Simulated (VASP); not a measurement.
# K (Fm-3m) in VASP: further runs

Runs on K. Level: PBEsol. Tasks: single point, relaxation of cell and atoms.

Program: VASP 6.6.1. These are calculated values, not measurements. Logs are shortened: lines on timing, memory, paths and dates and some standing lists are left out, and cuts for length are marked.

### Step 1. Starting point

The structure is cubic, space group Fm-3m (No. 225). The conventional cell has a = 6.582 Å, b = 6.582 Å, c = 6.582 Å, α = 90.00°, β = 90.00°, γ = 90.00°.

This isn't the form of K at room conditions, which is bcc.

### Step 2. Single point, PBEsol

The input, INCAR:

```
ALGO = Normal
EDIFF = 1E-6
ENCUT = 520
GGA = PS
ISIF = 2
ISMEAR = 0
LASPH = T
LCHARG = F
LREAL = F
LWAVE = F
NBANDS = 10
NELM = 80
PREC = Accurate
SIGMA = 0.1
```

The input, KPOINTS:

```
k-points
0
Gamma
  8 8 8
```

The input, POSCAR:

```
K
1.0
    0.0000000000      3.2910092173      3.2910092173
    3.2910092173      0.0000000000      3.2910092173
    3.2910092173      3.2910092173      0.0000000000
K
1
Direct
    0.0000000000      0.0000000000      0.0000000000
```

Potentials or basis: VASP PAW PBE potentials, release 64 (K_sv).

Launch:

```sh
> cat potpaw_PBE.64/K_sv/POTCAR > POTCAR
> mpirun -np 1 vasp_std > vasp.out
```

OUTCAR:

```text
EDIFF = 1E-6
   ENCUT = 520
   GGA = PS
   ISIF = 2
   ISMEAR = 0
   LASPH = T
   LREAL = F
   NELM = 80
   PREC = Accurate

 ion  position               nearest neighbor table
   1  0.000  0.000  0.000-

  LATTYP: Found a face centered cubic cell.
 ALAT       =     6.5820184346

  Lattice vectors:

 A1 = (   0.0000000000,   3.2910092173,   3.2910092173)
 A2 = (   3.2910092173,   0.0000000000,   3.2910092173)
 A3 = (   3.2910092173,   3.2910092173,   0.0000000000)

Analysis of symmetry for initial positions (statically):
=====================================================================
 Subroutine PRICEL returns:
 Original cell was already a primitive cell.

 Routine SETGRP: Setting up the symmetry group for a
 face centered cubic supercell.

 Subroutine GETGRP returns: Found 48 space group operations
 (whereof 48 operations were pure point group operations)
 out of a pool of 48 trial point group operations.

The static configuration has the point symmetry O_h .

Analysis of symmetry for dynamics (positions and initial velocities):
=====================================================================
 Subroutine PRICEL returns:
 Original cell was already a primitive cell.

 Routine SETGRP: Setting up the symmetry group for a
 face centered cubic supercell.

 Subroutine GETGRP returns: Found 48 space group operations
 (whereof 48 operations were pure point group operations)
 out of a pool of 48 trial point group operations.

The dynamic configuration has the point symmetry O_h .

 Subroutine INISYM returns: Found 48 space group operations
 (whereof 48 operations are pure point group operations),
 and found     1 'primitive' translations

----------------------------------------------------------------------------------------

                                     Primitive cell

  volume of cell :      71.2881

  direct lattice vectors                    reciprocal lattice vectors
     0.000000000  3.291009217  3.291009217    -0.151929079  0.151929079  0.151929079
     3.291009217  0.000000000  3.291009217     0.151929079 -0.151929079  0.151929079
     3.291009217  3.291009217  0.000000000     0.151929079  0.151929079 -0.151929079

  length of vectors
     4.654189869  4.654189869  4.654189869     0.263148884  0.263148884  0.263148884

  position of ions in fractional coordinates (direct lattice)
     0.000000000  0.000000000  0.000000000

  ion indices of the primitive-cell ions
   primitive index   ion index
                 1           1

----------------------------------------------------------------------------------------

 KPOINTS: k-points
[... 78 lines left out ...]
   PSTRESS=    0.0 pullay stress
   NELECT =       9.0000    total number of electrons
   NUPDOWN=      -1.0000    fix difference up-down
   EMIN   =  10.00;   EMAX   =-10.00  energy-range for DOS
   EFERMI =   0.00;   METHOD = LEGACY
   ISMEAR =     0;   SIGMA  =   0.10  broadening in eV -4-tet -1-fermi 0-gaus
   EFERMI_NEDOS =   21; number of points for ismear=-14 and -15
   IALGO  =     38    algorithm
   IMIX   =      4    mixing-type and parameters
     AMIX     =   0.40;   BMIX     =  1.00
     AMIX_MAG =   1.60;   BMIX_MAG =  1.00
  volume/ion in A,a.u.               =      71.29       481.08
  Fermi-wavevector in a.u.,A,eV,Ry     =   0.821265  1.551966  9.176803  0.674476
  Thomas-Fermi vector in A             =   1.932393
   LORBIT       =      0    0 simple, 1 ext, 2 COOP (PROOUT), +10 PAW based schemes
   GGA     = PS    functional components
   LHFCALC =     F    Hartree Fock is set to
   AEXX    =    0.0000 exact exchange contribution
   IVDW    =     0    specifies the selected vdW correction
   LEPSILON=     F    determine dielectric tensor
   LRPA    =     F    only Hartree local field effects (RPA)
 non-spin polarized calculation
 Gauss-broadening in eV      SIGMA  =   0.10
  energy-cutoff  :      520.00
  volume of cell :       71.29
 maximum number of plane-waves:      1936
   NGX = 17   NGY = 17   NGZ = 17

 number of electron       9.0000000 magnetization

 Free energy of the ion-electron system (eV)
  ---------------------------------------------------
  ext. energy  EPLUGINS =         0.00000000
  ---------------------------------------------------
  free energy    TOTEN  =        -1.13356423 eV

  energy without entropy =       -1.13055220  energy(sigma->0) =       -1.13205821

 E-fermi :  -0.1598     XC(G=0):  -5.7744

 val. band max:       -0.2502905899   @ k =  -0.3750   0.1250   0.0000
 cond. band min:      -0.0458504562   @ k =   0.5000   0.3750   0.1250
 fundamental gap:      0.2044401337
 Fermi energy:        -0.1598108563

 k-point     1 :       0.0000    0.0000    0.0000
  band No.  band energies     occupation
      1     -32.0687      2.00000
      2     -15.5773      2.00000
      3     -15.5773      2.00000
      4     -15.5773      2.00000
      5      -2.3040      2.00000
      6       4.1425      0.00000
      7       4.1425      0.00000
      8       4.1425      0.00000
      9       5.4277      0.00000
     10       5.4277      0.00000
[... 287 lines left out ...]
 k-point    24 :      -0.3750    0.2500    0.1250
  band No.  band energies     occupation
      1     -32.0635      2.00000
      2     -15.6424      2.00000
      3     -15.6073      2.00000
      4     -15.5940      2.00000
      5       0.7036      0.00000
      6       0.7268      0.00000
      7       2.8061      0.00000
      8       3.9762      0.00000
      9       5.2481      0.00000
     10       6.0978      0.00000

 [... further k-points ...]

------------------------ aborting loop because EDIFF is reached ----------------------------------------

  FORCE on cell =-STRESS in cart. coord.  units (eV):
  Direction    XX          YY          ZZ          XY          YZ          ZX
  --------------------------------------------------------------------------------------
  -------------------------------------------------------------------------------------
  Total       -0.0077959     -0.0077959     -0.0077959      0.0000000     -0.0000000      0.0000000
  in kB       -0.1752108     -0.1752108     -0.1752108      0.0000000     -0.0000000      0.0000000
  external PRESSURE =      -0.1752108 kB  Pullay stress =       0.0000000 kB

 VOLUME and BASIS-vectors are now :
 -----------------------------------------------------------------------------
  energy-cutoff  :      520.00
  volume of cell :       71.29
      direct lattice vectors                 reciprocal lattice vectors
     0.000000000  3.291009217  3.291009217    -0.151929079  0.151929079  0.151929079
     3.291009217  0.000000000  3.291009217     0.151929079 -0.151929079  0.151929079
     3.291009217  3.291009217  0.000000000     0.151929079  0.151929079 -0.151929079

 POSITION                                       TOTAL-FORCE (eV/Angst)
 -----------------------------------------------------------------------------------
      0.00000      0.00000      0.00000        -0.000000      0.000000     -0.000000
 -----------------------------------------------------------------------------------
    total drift:                               -0.000000      0.000000      0.000000

  FREE ENERGIE OF THE ION-ELECTRON SYSTEM (eV)
  ---------------------------------------------------
  free  energy   TOTEN  =        -1.1335642251 eV

  energy  without entropy=       -1.1305521992  energy(sigma->0) =       -1.13205821
```

OSZICAR:

```text
N       E                     dE             d eps       ncg     rms          rms(c)
DAV:   1     0.465829113131E+02    0.46583E+02   -0.36255E+03   580   0.688E+02
DAV:   2     0.440672493016E+00   -0.46142E+02   -0.45466E+02   620   0.194E+02
DAV:   3    -0.107757507240E+01   -0.15182E+01   -0.15135E+01   896   0.290E+01
DAV:   4    -0.113480962604E+01   -0.57235E-01   -0.56972E-01   778   0.421E+00
DAV:   5    -0.113601343526E+01   -0.12038E-02   -0.12035E-02   898   0.491E-01    0.202E+00
DAV:   6    -0.113404533806E+01    0.19681E-02   -0.35892E-03   824   0.409E-01    0.131E+00
DAV:   7    -0.113353785473E+01    0.50748E-03   -0.60723E-03   784   0.495E-01    0.872E-02
DAV:   8    -0.113355153679E+01   -0.13682E-04   -0.56187E-04   832   0.239E-01    0.299E-02
DAV:   9    -0.113356662920E+01   -0.15092E-04   -0.24252E-05   798   0.450E-02    0.173E-02
DAV:  10    -0.113356455648E+01    0.20727E-05   -0.11347E-05   792   0.261E-02    0.419E-03
DAV:  11    -0.113356422514E+01    0.33134E-06   -0.15119E-07   434   0.368E-03
   1 F= -.11335642E+01 E0= -.11320582E+01  d E =-.301203E-02
```

stdout:

```text
POSCAR found type information on POSCAR K
 POSCAR found :  1 types and       1 ions
 scaLAPACK will be used
 -----------------------------------------------------------------------------
|                                                                             |
|                                                                             |
|     You enforced a specific xc type in the INCAR file but a different       |
|     I HOPE YOU KNOW WHAT YOU ARE DOING!                                     |
|                                                                             |
 -----------------------------------------------------------------------------

 LDA part: xc-table for (Slater+PW92), standard interpolation
 POSCAR, INCAR and KPOINTS ok, starting setup
 FFT: planning ... GRIDC
 FFT: planning ... GRID_SOFT
 FFT: planning ... GRID
 WAVECAR not read
 entering main loop
```

Wall time 15 s (1 thread of Intel Xeon 6975P-C (Granite Rapids), shared host); peak memory 0.2 GiB.

What came out:

```
Free energy            : -1.1336 eV
Pressure               : 0.0 GPa
Band gap on the k mesh : none (metal or under the smearing width)
```

Caveat: the PAW data sets were made with another functional, which shifts forces and pressure a little.

### Step 3. Relaxation of cell and atoms, PBEsol

This run uses another cell than the first one, of 78.05 Å³/atom, 1.095 times its volume.

The input, INCAR:

```
SYSTEM = K
PREC     = Accurate       ! precision mode
ENCUT    = 600            ! plane-wave cutoff, eV
EDIFF    = 1E-6           ! SCF threshold, eV
ISMEAR   = 0              ! smearing method
SIGMA    = 0.1            ! smearing width, eV
LREAL    = .FALSE.        ! projectors in reciprocal space
LASPH    = .TRUE.         ! aspherical terms in the spheres
NELM     = 80             ! most SCF steps
ALGO     = Normal         ! electronic algorithm
ISIF     = 3              ! what is computed and relaxed
LWAVE    = .FALSE.        ! write WAVECAR
LCHARG   = .FALSE.        ! write CHGCAR
GGA      = PS             ! functional
IBRION   = 2              ! ionic algorithm
NSW      = 100            ! ionic steps
EDIFFG   = -0.005         ! ionic threshold
```

The input, KPOINTS:

```
regular mesh
0
G
  8 8 8
  0 0 0
```

The input, POSCAR:

```
K
1.0
    0.0000000000      3.3918728180      3.3918728180
    3.3918728180      0.0000000000      3.3918728180
    3.3918728180      3.3918728180      0.0000000000
K
1
Direct
    0.0000000000      0.0000000000      0.0000000000
```

Potentials or basis: VASP PAW PBE potentials, release 64 (K_sv).

Launch:

```sh
> cat potpaw_PBE.64/K_sv/POTCAR > POTCAR
> mpirun -np 1 vasp_std > vasp.out
```

It took 87 s on 1 thread of Intel Xeon 6975P-C (Granite Rapids), shared host; peak memory 0.25 GiB.

Results (log left out):

- Free energy: -1.1337 eV
- Relaxed volume: 71.28 Å³/atom
- Relaxed cell: a = 4.654 Å, b = 4.654 Å, c = 4.654 Å, α = 60.00°, β = 60.00°, γ = 60.00°
- Space group after relaxing (to 0.05 Å): Fm-3m (No. 225)
- Energy gained by relaxing: 6.6 meV/atom
- Ionic steps: 5
- Pressure after relaxing: 0.0 GPa
- Band gap on the k mesh: none (metal or under the smearing width)

Step by step:
| step | energy change (eV) | largest force (eV/Å) | pressure (GPa) | volume (Å³) |
| --- | --- | --- | --- | --- |
| 1 | 0.0000 | 0.0000 | -0.28 | 78.05 |
| 2 | -0.0025 | 0.0000 | -0.23 | 76.49 |
| 3 | -0.0056 | 0.0000 | -0.12 | 73.71 |
| 4 | -0.0052 | 0.0000 | 0.15 | 68.36 |
| 5 | -0.0066 | 0.0000 | 0.00 | 71.28 |

Final structure:
```yaml
crystal:
  lattice:
    - [0.00000, 3.29094, 3.29094]
    - [3.29094, 0.00000, 3.29094]
    - [3.29094, 3.29094, 0.00000]
  atoms:
    - { symbol: K, position: [0.00000, 0.00000, 0.00000] }
```

Levels at points of the mesh, in eV from the Fermi level:
| k point | band 2 | band 3 | band 4 | band 5 | band 6 | band 7 | band 8 |
| --- | --- | --- | --- | --- | --- | --- | --- |
| (0.00, 0.00, 0.00) | -15.42 | -15.42 | -15.42 | -2.14 | 4.30 | 4.30 | 4.30 |
| (0.50, 0.00, 0.00) | -15.49 | -15.43 | -15.43 | 0.38 | 0.62 | 4.08 | 4.08 |
| (0.50, 0.50, 0.00) | -15.49 | -15.45 | -15.45 | 0.96 | 1.47 | 2.39 | 5.09 |

Caveat: the PAW data sets were made with another functional, which shifts forces and pressure a little.
